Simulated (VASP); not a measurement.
Input of a VASP 6.6.1 run:

File INCAR:

```
SYSTEM = Na8Au3
PREC = Accurate
ENCUT = 520
EDIFF = 1E-6
ISMEAR = 0
SIGMA = 0.1
LREAL = .False.
LASPH = .True.
NELM = 100
ALGO = Fast
ISIF = 2
LWAVE = .False.
LCHARG = .False.
GGA = PE
NBANDS = 56
```

The input KPOINTS:

```
Automatic mesh
0
Gamma
  2 3 3
  0 0 0
```

Contents of POSCAR:

```
Na8Au3
1.0
    0.0000000000     -0.0000007400     11.2099220000
    3.7642150000     -3.7642151900      2.8024802500
    3.7642150000      3.7642151900     -2.8024802500
Au Na
3 8
Direct
    0.1106778515      0.0096585760     -0.0173114332
    0.5596611231     -0.0039469600      0.0081425227
    0.8808381081     -0.0128658493      0.0204979850
    0.3299964865      0.5695758348      0.8118404765
    0.0985221481      0.1512669966      0.5094898943
    0.1759483549      0.4763245195      0.1232498937
    0.4102894248      0.8461757121      0.4259391910
    0.8196797418      0.5251354479      0.8767714570
    0.5897292739      0.1656864234      0.5687790628
    0.6729989813      0.4343559621      0.1929905098
    0.8971421042      0.8443735638      0.4906811554
```

Potentials or basis: VASP PAW PBE potentials, release 64 (Au, Na_pv).

Launch:

```bash
$ cat potpaw_PBE.64/Au/POTCAR potpaw_PBE.64/Na_pv/POTCAR > POTCAR
$ mpirun -np 1 vasp_std > vasp.out
```

Question: Predict the largest force.

Answer: 0.112 eV/Å.

Question: Estimate the pressure.

Answer: -0.6 GPa.

Question: What does it give for the band gap on the k mesh?

Answer: None (metal or under the smearing width).

Forces on the atoms (eV/Å):
```
Au   0.000  0.000  0.007
Au   0.003  0.014  0.111
Au  -0.004  0.002 -0.049
Na  -0.007  0.024 -0.010
Na  -0.002  0.000 -0.022
Na   0.010  0.003 -0.025
Na   0.015  0.016 -0.005
Na  -0.008 -0.004 -0.001
Na  -0.013 -0.022 -0.001
Na   0.012 -0.028  0.002
Na  -0.006 -0.004 -0.007
```

Caveat: the k mesh is coarse (spacing up to 0.39 Å⁻¹), so the values aren't converged. The run has no spin-orbit coupling, so splittings on Au are missing.

Run time: the PBE single point behind this (11 atoms in its input) took 2.8 min on one MPI rank of Intel Xeon 6975P-C (Granite Rapids). The host was shared, so the time is rough.
